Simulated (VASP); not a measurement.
# Cs3Bi (Fm-3m) in VASP: further runs

Runs on Cs3Bi. Level: r2SCAN. Tasks: single point.

All numbers are computed with VASP 6.6.1; they aren't measurements. Logs are shortened: lines on timing, memory, paths and dates and some standing lists are left out, and cuts for length are marked.

## (1) The cell of the first run

Symmetry: Fm-3m, No. 225, cubic system. Conventional cell: a = 9.393 Å, b = 9.393 Å, c = 9.393 Å, α = 90.00°, β = 90.00°, γ = 90.00°. Cs (site symmetry -43m) has 10 Cs at 4.07 to 4.70 Å and 4 Bi at 4.07 Å within 5.3 Å. Cs (site symmetry m-3m) has 8 Cs at 4.07 Å and 6 Bi at 4.70 Å within 5.3 Å. Bi (site symmetry m-3m) has 14 Cs at 4.07 to 4.70 Å within 5.3 Å.

## (2) Single point, r2SCAN

File POSCAR:

```
Cs3Bi
1.0
    0.0000000000      4.6965940000      4.6965940000
    4.6965940000      0.0000000000      4.6965940000
    4.6965940000      4.6965940000      0.0000000000
Cs Bi
3 1
Direct
    0.2500000000      0.2500000000      0.2500000000
    0.7500000000      0.7500000000      0.7500000000
    0.5000000000      0.5000000000      0.5000000000
    0.0000000000      0.0000000000      0.0000000000
```

File INCAR.step1:

```
SYSTEM = Cs3Bi
PREC = Accurate
ENCUT = 520
ISMEAR = 1
SIGMA = 0.05
LREAL = .FALSE.
LASPH = .TRUE.
NELM = 80
NBANDS = 29
GGA = PE
ALGO = Normal
EDIFF = 1E-4
LWAVE = .TRUE.
LCHARG = .FALSE.
```

File INCAR.step2:

```
SYSTEM = Cs3Bi
PREC = Accurate
ENCUT = 520
EDIFF = 1E-6
ISMEAR = 1
SIGMA = 0.05
LREAL = .FALSE.
LASPH = .TRUE.
NELM = 80
ALGO = Normal
ISIF = 2
LWAVE = .FALSE.
LCHARG = .FALSE.
METAGGA = R2SCAN
LMIXTAU = .TRUE.
NBANDS = 29
ISTART = 1
```

File KPOINTS:

```
regular mesh
0
G
  4 4 4
  0 0 0
```

Potentials or basis: VASP PAW PBE potentials, release 64 (Cs_sv, Bi_d).

Started as:

```
cat potpaw_PBE.64/Cs_sv/POTCAR potpaw_PBE.64/Bi_d/POTCAR > POTCAR
cp INCAR.step1 INCAR
mpirun -np 1 vasp_std > vasp.out
cp INCAR.step2 INCAR
mpirun -np 1 vasp_std > vasp.out
```

OUTCAR:

```text
SYSTEM = Cs3Bi
   PREC = Accurate
   ENCUT = 520
   EDIFF = 1E-6
   ISMEAR = 1
   LREAL = .FALSE.
   LASPH = .TRUE.
   NELM = 80
   ISIF = 2
   METAGGA = R2SCAN
   ISTART = 1

 ion  position               nearest neighbor table
   1  0.250  0.250  0.250-
   2  0.750  0.750  0.750-
   3  0.500  0.500  0.500-
   4  0.000  0.000  0.000-

  LATTYP: Found a face centered cubic cell.
 ALAT       =     9.3931880000

  Lattice vectors:

 A1 = (   0.0000000000,   4.6965940000,   4.6965940000)
 A2 = (   4.6965940000,   0.0000000000,   4.6965940000)
 A3 = (   4.6965940000,   4.6965940000,   0.0000000000)

Analysis of symmetry for initial positions (statically):
=====================================================================
 Subroutine PRICEL returns:
 Original cell was already a primitive cell.

 Routine SETGRP: Setting up the symmetry group for a
 face centered cubic supercell.

 Subroutine GETGRP returns: Found 48 space group operations
 (whereof 48 operations were pure point group operations)
 out of a pool of 48 trial point group operations.

The static configuration has the point symmetry O_h .

Analysis of symmetry for dynamics (positions and initial velocities):
=====================================================================
 Subroutine PRICEL returns:
 Original cell was already a primitive cell.

 Routine SETGRP: Setting up the symmetry group for a
 face centered cubic supercell.

 Subroutine GETGRP returns: Found 48 space group operations
 (whereof 48 operations were pure point group operations)
 out of a pool of 48 trial point group operations.

The dynamic configuration has the point symmetry O_h .

 Subroutine INISYM returns: Found 48 space group operations
 (whereof 48 operations are pure point group operations),
 and found     1 'primitive' translations

----------------------------------------------------------------------------------------

                                     Primitive cell

  volume of cell :     207.1949

  direct lattice vectors                    reciprocal lattice vectors
     0.000000000  4.696594000  4.696594000    -0.106460128  0.106460128  0.106460128
     4.696594000  0.000000000  4.696594000     0.106460128 -0.106460128  0.106460128
[... 69 lines left out ...]
   LASPH  =      T    aspherical Exc in radial PAW
   ENCUT  =  520.0 eV  38.22 Ry    6.18 a.u.  12.35 12.35 12.35*2*pi/ulx,y,z
   NELM   =     80;   NELMIN=  2; NELMDL=  0     # of ELM steps
   EDIFF  = 0.1E-05   stopping-criterion for ELM
   LREAL  =      F    real-space projection
   EDIFFG = 0.1E-04   stopping-criterion for IOM
   NSW    =      0    number of steps for IOM
   IBRION =     -1    ionic relax: 0-MD 1-quasi-New 2-CG
   NFREE  =      0    steps in history (QN), initial steepest desc. (CG)
   ISIF   =      2    stress and relaxation
   ISYM   =      2    0-nonsym 1-usesym 2-fastsym
   POTIM  = 0.5000    time-step for ionic-motion
   TEBEG  =    0.0;   TEEND  =   0.0 temperature during run
   PSTRESS=    0.0 pullay stress
   NELECT =      42.0000    total number of electrons
   NUPDOWN=      -1.0000    fix difference up-down
   EMIN   =  10.00;   EMAX   =-10.00  energy-range for DOS
   EFERMI =   0.00;   METHOD = LEGACY
   ISMEAR =     1;   SIGMA  =   0.05  broadening in eV -4-tet -1-fermi 0-gaus
   EFERMI_NEDOS =   21; number of points for ismear=-14 and -15
   IALGO  =     38    algorithm
   IMIX   =      4    mixing-type and parameters
     AMIX     =   0.40;   BMIX     =  1.00
     AMIX_MAG =   1.60;   BMIX_MAG =  1.00
  volume/ion in A,a.u.               =      51.80       349.56
  Fermi-wavevector in a.u.,A,eV,Ry     =   0.961682  1.817316 12.583112  0.924833
  Thomas-Fermi vector in A             =   2.091075
   LORBIT       =      0    0 simple, 1 ext, 2 COOP (PROOUT), +10 PAW based schemes
   METAGGA = R2SCAN    functional components
   LHFCALC =     F    Hartree Fock is set to
   AEXX    =    0.0000 exact exchange contribution
   IVDW    =     0    specifies the selected vdW correction
   LEPSILON=     F    determine dielectric tensor
   LRPA    =     F    only Hartree local field effects (RPA)
 non-spin polarized calculation
 Methfessel and Paxton  Order N= 1 SIGMA  =   0.05
  energy-cutoff  :      520.00
  volume of cell :      207.19
 maximum number of plane-waves:      5601
 NGX is ok and might be reduce to    50
   NGX = 25   NGY = 25   NGZ = 25

 number of electron      42.0000005 magnetization

 Free energy of the ion-electron system (eV)
  ---------------------------------------------------
  ext. energy  EPLUGINS =         0.00000000
  ---------------------------------------------------
  free energy    TOTEN  =      -135.51025162 eV

  energy without entropy =     -135.51052340  energy(sigma->0) =     -135.51034222

 E-fermi :   2.4445     XC(G=0):  -8.1703

 val. band max:        2.4023764413   @ k =   0.5000   0.5000   0.0000
 cond. band min:       3.1685268495   @ k =   0.0000   0.0000   0.0000
 fundamental gap:      0.7661504082
 Fermi energy:         2.4444697307

 k-point     1 :       0.0000    0.0000    0.0000
  band No.  band energies     occupation
      1     -22.0175      2.00000
      2     -21.0632      2.00000
      3     -21.0281      2.00000
      4     -18.9392      2.00000
      5     -18.9392      2.00000
      6     -18.9392      2.00000
[... 245 lines left out ...]
     28       6.1732      0.00000
     29       6.7769      0.00000

------------------------ aborting loop because EDIFF is reached ----------------------------------------

  FORCE on cell =-STRESS in cart. coord.  units (eV):
  Direction    XX          YY          ZZ          XY          YZ          ZX
  --------------------------------------------------------------------------------------
  -------------------------------------------------------------------------------------
  Total       -0.0713643     -0.0713643     -0.0713643     -0.0000000      0.0000000     -0.0000000
  in kB       -0.5518389     -0.5518389     -0.5518389     -0.0000000      0.0000000     -0.0000000
  external PRESSURE =      -0.5518389 kB  Pullay stress =       0.0000000 kB

 VOLUME and BASIS-vectors are now :
 -----------------------------------------------------------------------------
  energy-cutoff  :      520.00
  volume of cell :      207.19
      direct lattice vectors                 reciprocal lattice vectors
     0.000000000  4.696594000  4.696594000    -0.106460128  0.106460128  0.106460128
     4.696594000  0.000000000  4.696594000     0.106460128 -0.106460128  0.106460128
     4.696594000  4.696594000  0.000000000     0.106460128  0.106460128 -0.106460128

 POSITION                                       TOTAL-FORCE (eV/Angst)
 -----------------------------------------------------------------------------------
      2.34830      2.34830      2.34830         0.000000      0.000000      0.000000
      7.04489      7.04489      7.04489        -0.000000     -0.000000     -0.000000
      4.69659      4.69659      4.69659         0.000000     -0.000000      0.000000
      0.00000      0.00000      0.00000         0.000000     -0.000000      0.000000
 -----------------------------------------------------------------------------------
    total drift:                               -0.000000     -0.000000     -0.000000

  FREE ENERGIE OF THE ION-ELECTRON SYSTEM (eV)
  ---------------------------------------------------
  free  energy   TOTEN  =      -135.5102516228 eV

  energy  without entropy=     -135.5105233998  energy(sigma->0) =     -135.51034222
```

OUTCAR.step1:

```text
SYSTEM = Cs3Bi
   PREC = Accurate
   ENCUT = 520
   ISMEAR = 1
   LREAL = .FALSE.
   LASPH = .TRUE.
[... 466 lines left out ...]
      7.04489      7.04489      7.04489         0.000000      0.000000      0.000000
      4.69659      4.69659      4.69659        -0.000000     -0.000000     -0.000000
      0.00000      0.00000      0.00000        -0.000000     -0.000000     -0.000000
 -----------------------------------------------------------------------------------
    total drift:                               -0.000000     -0.000000     -0.000000

  FREE ENERGIE OF THE ION-ELECTRON SYSTEM (eV)
  ---------------------------------------------------
  free  energy   TOTEN  =        -7.7130357381 eV

  energy  without entropy=       -7.7133075150  energy(sigma->0) =       -7.71312633
```

OSZICAR.step1:

```text
N       E                     dE             d eps       ncg     rms          rms(c)
DAV:   1     0.371250876314E+03    0.37125E+03   -0.17630E+04   464   0.126E+03
DAV:   2     0.300696209903E+02   -0.34118E+03   -0.33163E+03   556   0.293E+02
DAV:   3    -0.776837560193E+01   -0.37838E+02   -0.37685E+02   539   0.112E+02
DAV:   4    -0.887648602943E+01   -0.11081E+01   -0.11065E+01   592   0.243E+01
DAV:   5    -0.890468876081E+01   -0.28203E-01   -0.28199E-01   620   0.337E+00    0.304E+00
DAV:   6    -0.786274532783E+01    0.10419E+01   -0.20456E+00   543   0.453E+00    0.132E+00
DAV:   7    -0.770533592835E+01    0.15741E+00   -0.11239E+00   585   0.363E+00    0.720E-01
DAV:   8    -0.771556726903E+01   -0.10231E-01   -0.14278E-01   538   0.198E+00    0.284E-01
DAV:   9    -0.771598716256E+01   -0.41989E-03   -0.72035E-02   561   0.826E-01    0.172E-01
DAV:  10    -0.771324903290E+01    0.27381E-02   -0.86085E-03   527   0.443E-01    0.632E-02
DAV:  11    -0.771301095138E+01    0.23808E-03   -0.19287E-03   494   0.105E-01    0.250E-02
DAV:  12    -0.771303573808E+01   -0.24787E-04   -0.14199E-04   425   0.564E-02
   1 F= -.77130357E+01 E0= -.77131263E+01  d E =0.271777E-03
```

Run time: 2.1 min. Hardware: 1 thread of Intel Xeon 6975P-C (Granite Rapids), shared host; peak memory 0.41 GiB.

What came out:

| Item | Value |
| --- | --- |
| Free energy | -135.5103 eV |
| Pressure | -0.1 GPa |
| Band gap on the k mesh | 0.77 eV (least direct gap 1.14 eV) |

Caveat: the PAW data sets were made with another functional, which shifts forces and pressure a little; spin-orbit coupling is left out, which moves the levels of the heavy elements. A k mesh can miss the band edges.

## (3) Single point, r2SCAN

This run uses another cell than the first one, of 52.83 Å³/atom.

File POSCAR:

```
Cs3Bi
1.0
    0.0000000000      4.7276981780      4.7276981780
    4.7276981780      0.0000000000      4.7276981780
    4.7276981780      4.7276981780      0.0000000000
Cs Bi
3 1
Direct
    0.2500000000      0.2500000000      0.2500000000
    0.7500000000      0.7500000000      0.7500000000
    0.5000000000      0.5000000000      0.5000000000
    0.0000000000      0.0000000000      0.0000000000
```

File INCAR.step1:

```
SYSTEM = Cs3Bi
PREC = Accurate ; ENCUT = 520
ISMEAR = 1 ; SIGMA = 0.05
LREAL = .FALSE. ; LASPH = .TRUE.
NELM = 100 ; NBANDS = 29
GGA = PE ; ALGO = Normal
EDIFF = 1E-4 ; LWAVE = .TRUE.
LCHARG = .FALSE.
```

File INCAR.step2:

```
SYSTEM = Cs3Bi
PREC = Accurate ; ENCUT = 520
EDIFF = 1E-6 ; ISMEAR = 1
SIGMA = 0.05 ; LREAL = .FALSE.
LASPH = .TRUE. ; NELM = 100
ALGO = Normal ; ISIF = 2
LWAVE = .FALSE. ; LCHARG = .FALSE.
METAGGA = R2SCAN ; LMIXTAU = .TRUE.
NBANDS = 29 ; ISTART = 1
```

File KPOINTS:

```
Automatic mesh
0
G
  4 4 4
  0 0 0
```

Potentials or basis: VASP PAW PBE potentials, release 64 (Cs_sv, Bi_d).

Started as:

```
cat potpaw_PBE.64/Cs_sv/POTCAR potpaw_PBE.64/Bi_d/POTCAR > POTCAR
cp INCAR.step1 INCAR
mpirun -np 1 vasp_std > vasp.out
cp INCAR.step2 INCAR
mpirun -np 1 vasp_std > vasp.out
```

It took 2.1 min on 1 thread of Intel Xeon 6975P-C (Granite Rapids), shared host; peak memory 0.4 GiB.

The run converged. Its results:

```yaml
Free_energy: -135.5069 eV
Pressure: -0.2 GPa
Band_gap_on_the_k_mesh: 0.71 eV (least direct gap 1.06 eV)
```

Levels at points of the mesh, in eV from the valence-band top:
| k point | band 17 | band 18 | band 19 | band 20 | band 21 | band 22 | band 23 | band 24 | band 25 | band 26 |
| --- | --- | --- | --- | --- | --- | --- | --- | --- | --- | --- |
| (0.00, 0.00, 0.00) | -9.78 | -9.12 | -0.36 | -0.36 | -0.36 | 0.71 | 1.46 | 1.46 | 3.31 | 3.31 |
| (0.50, 0.00, 0.00) | -9.83 | -8.86 | -0.76 | -0.41 | -0.41 | 2.57 | 2.80 | 2.80 | 2.92 | 3.29 |
| (0.50, 0.50, 0.00) | -9.81 | -8.84 | -0.79 | 0.00 | 0.00 | 1.45 | 1.67 | 2.82 | 2.95 | 2.95 |

Caveat: the PAW data sets were made with another functional, which shifts forces and pressure a little; spin-orbit coupling is left out, which moves the levels of the heavy elements. A k mesh can miss the band edges.

## (4) Single point, r2SCAN

This run uses another cell than the first one, of 53.87 Å³/atom.

File POSCAR:

```
Cs3Bi
1.0
    0.0000000000      4.7583983770      4.7583983770
    4.7583983770      0.0000000000      4.7583983770
    4.7583983770      4.7583983770      0.0000000000
Cs Bi
3 1
Direct
    0.2500000000      0.2500000000      0.2500000000
    0.7500000000      0.7500000000      0.7500000000
    0.5000000000      0.5000000000      0.5000000000
    0.0000000000      0.0000000000      0.0000000000
```

File INCAR.step1:

```
SYSTEM = Cs3Bi
ALGO = Normal ; EDIFF = 1E-4
ENCUT = 520 ; GGA = PE
ISMEAR = 1 ; LASPH = .True.
LCHARG = .False. ; LREAL = .False.
LWAVE = .True. ; NBANDS = 29
NELM = 60 ; PREC = Accurate
SIGMA = 0.05
```

File INCAR.step2:

```
SYSTEM = Cs3Bi
ALGO = Normal ; EDIFF = 1E-7
ENCUT = 520 ; ISIF = 2
ISMEAR = 1 ; ISTART = 1
LASPH = .True. ; LCHARG = .False.
LMIXTAU = .True. ; LREAL = .False.
LWAVE = .False. ; METAGGA = R2SCAN
NBANDS = 29 ; NELM = 60
PREC = Accurate ; SIGMA = 0.05
```

File KPOINTS:

```
k-points
0
Gamma
  4 4 4
  0 0 0
```

Potentials or basis: VASP PAW PBE potentials, release 64 (Cs_sv, Bi_d).

Started as:

```
cat potpaw_PBE.64/Cs_sv/POTCAR potpaw_PBE.64/Bi_d/POTCAR > POTCAR
cp INCAR.step1 INCAR
mpirun -np 1 vasp_std > vasp.out
cp INCAR.step2 INCAR
mpirun -np 1 vasp_std > vasp.out
```

OUTCAR:

```text
SYSTEM = Cs3Bi
   EDIFF = 1E-7
   ENCUT = 520
   ISIF = 2
   ISMEAR = 1
   ISTART = 1
   LASPH = .True.
   LREAL = .False.
   METAGGA = R2SCAN
   NELM = 60
   PREC = Accurate

 ion  position               nearest neighbor table
   1  0.250  0.250  0.250-
   2  0.750  0.750  0.750-
   3  0.500  0.500  0.500-
   4  0.000  0.000  0.000-

[... 433 lines left out ...]
------------------------ aborting loop because EDIFF is reached ----------------------------------------

  FORCE on cell =-STRESS in cart. coord.  units (eV):
  Direction    XX          YY          ZZ          XY          YZ          ZX
  --------------------------------------------------------------------------------------
  -------------------------------------------------------------------------------------
  Total       -0.5653954     -0.5653954     -0.5653954      0.0000000      0.0000000     -0.0000000
  in kB       -4.2038812     -4.2038812     -4.2038812      0.0000000      0.0000000     -0.0000000
  external PRESSURE =      -4.2038812 kB  Pullay stress =       0.0000000 kB

 VOLUME and BASIS-vectors are now :
 -----------------------------------------------------------------------------
  energy-cutoff  :      520.00
  volume of cell :      215.48
      direct lattice vectors                 reciprocal lattice vectors
     0.000000000  4.758398377  4.758398377    -0.105077373  0.105077373  0.105077373
     4.758398377  0.000000000  4.758398377     0.105077373 -0.105077373  0.105077373
     4.758398377  4.758398377  0.000000000     0.105077373  0.105077373 -0.105077373

 POSITION                                       TOTAL-FORCE (eV/Angst)
 -----------------------------------------------------------------------------------
      2.37920      2.37920      2.37920         0.000000      0.000000     -0.000000
      7.13760      7.13760      7.13760        -0.000000     -0.000000      0.000000
      4.75840      4.75840      4.75840        -0.000000     -0.000000     -0.000000
      0.00000      0.00000      0.00000        -0.000000     -0.000000     -0.000000
 -----------------------------------------------------------------------------------
    total drift:                               -0.000000     -0.000000     -0.000000

  FREE ENERGIE OF THE ION-ELECTRON SYSTEM (eV)
  ---------------------------------------------------
  free  energy   TOTEN  =      -135.4987271288 eV

  energy  without entropy=     -135.4989989073  energy(sigma->0) =     -135.49881772
```

Wall time 2.3 min (1 thread of Intel Xeon 6975P-C (Granite Rapids), shared host); peak memory 0.4 GiB.

Results:

```
Free energy            : -135.4987 eV
Pressure               : -0.4 GPa
Band gap on the k mesh : 0.65 eV (least direct gap 0.99 eV)
```

Caveat: the PAW data sets were made with another functional, which shifts forces and pressure a little; spin-orbit coupling is left out, which moves the levels of the heavy elements.

## (5) Single point, r2SCAN

This run uses another cell than the first one, of 54.91 Å³/atom.

File POSCAR:

```
Cs3Bi
1.0
    0.0000000000      4.7887074641      4.7887074641
    4.7887074641      0.0000000000      4.7887074641
    4.7887074641      4.7887074641      0.0000000000
Cs Bi
3 1
Direct
    0.2500000000      0.2500000000      0.2500000000
    0.7500000000      0.7500000000      0.7500000000
    0.5000000000      0.5000000000      0.5000000000
    0.0000000000      0.0000000000      0.0000000000
```

File INCAR.step1:

```
SYSTEM = Cs3Bi
  PREC = Accurate
  ENCUT = 520
  ISMEAR = 1
  SIGMA = 0.05
  LREAL = .False.
  LASPH = .True.
  NELM = 100
  NBANDS = 29
  GGA = PE
  ALGO = Normal
  EDIFF = 1E-4
  LWAVE = .True.
  LCHARG = .False.
```

File INCAR.step2:

```
SYSTEM = Cs3Bi
  PREC = Accurate
  ENCUT = 520
  EDIFF = 1E-6
  ISMEAR = 1
  SIGMA = 0.05
  LREAL = .False.
  LASPH = .True.
  NELM = 100
  ALGO = Normal
  ISIF = 2
  LWAVE = .False.
  LCHARG = .False.
  METAGGA = R2SCAN
  LMIXTAU = .True.
  NBANDS = 29
  ISTART = 1
```

File KPOINTS:

```
Automatic mesh
0
Gamma
  4 4 4
  0 0 0
```

Started as:

```
cat potpaw_PBE.64/Cs_sv/POTCAR potpaw_PBE.64/Bi_d/POTCAR > POTCAR
cp INCAR.step1 INCAR
mpirun -np 1 vasp_std > vasp.out
cp INCAR.step2 INCAR
mpirun -np 1 vasp_std > vasp.out
```

Wall time 2.3 min (1 thread of Intel Xeon 6975P-C (Granite Rapids), shared host); peak memory 0.4 GiB.

The run converged. Its results:

```yaml
Free_energy: -135.4864 eV
Pressure: -0.6 GPa
Band_gap_on_the_k_mesh: 0.60 eV (least direct gap 0.92 eV)
```

Levels at points of the mesh, in eV from the valence-band top:
```
           k point  band 19  band 20  band 21  band 22  band 23  band 24
(0.00, 0.00, 0.00)    -0.32    -0.32    -0.32     0.60     1.50     1.50
(0.50, 0.00, 0.00)    -0.76    -0.38    -0.38     2.54     2.75     2.78
(0.50, 0.50, 0.00)    -0.76     0.00     0.00     1.45     1.63     2.84
```

Caveat: the PAW data sets were made with another functional, which shifts forces and pressure a little; spin-orbit coupling is left out, which moves the levels of the heavy elements.

## (6) Overview

```tsv
cell	gap on the mesh (eV)	pressure (GPa)
a = 6.642 Å, angles 60.0°, 4 atoms	0.77	-0.1
a = 6.686 Å, angles 60.0°, 4 atoms	0.71	-0.2
a = 6.729 Å, angles 60.0°, 4 atoms	0.65	-0.4
a = 6.772 Å, angles 60.0°, 4 atoms	0.60	-0.6
```

Alike in all rows: task single point; level r2SCAN; potentials or basis VASP PAW PBE potentials, release 64 (Cs_sv, Bi_d); no spin polarisation; k mesh 4 × 4 × 4; cutoff (eV) 520; smearing methfessel-paxton 0.05 eV.

Caveats: the PAW data sets were made with another functional, which shifts forces and pressure a little; spin-orbit coupling is left out, which moves the levels of the heavy elements.

Total energies depend on the potentials used, so only differences within one code and one set of settings carry meaning.
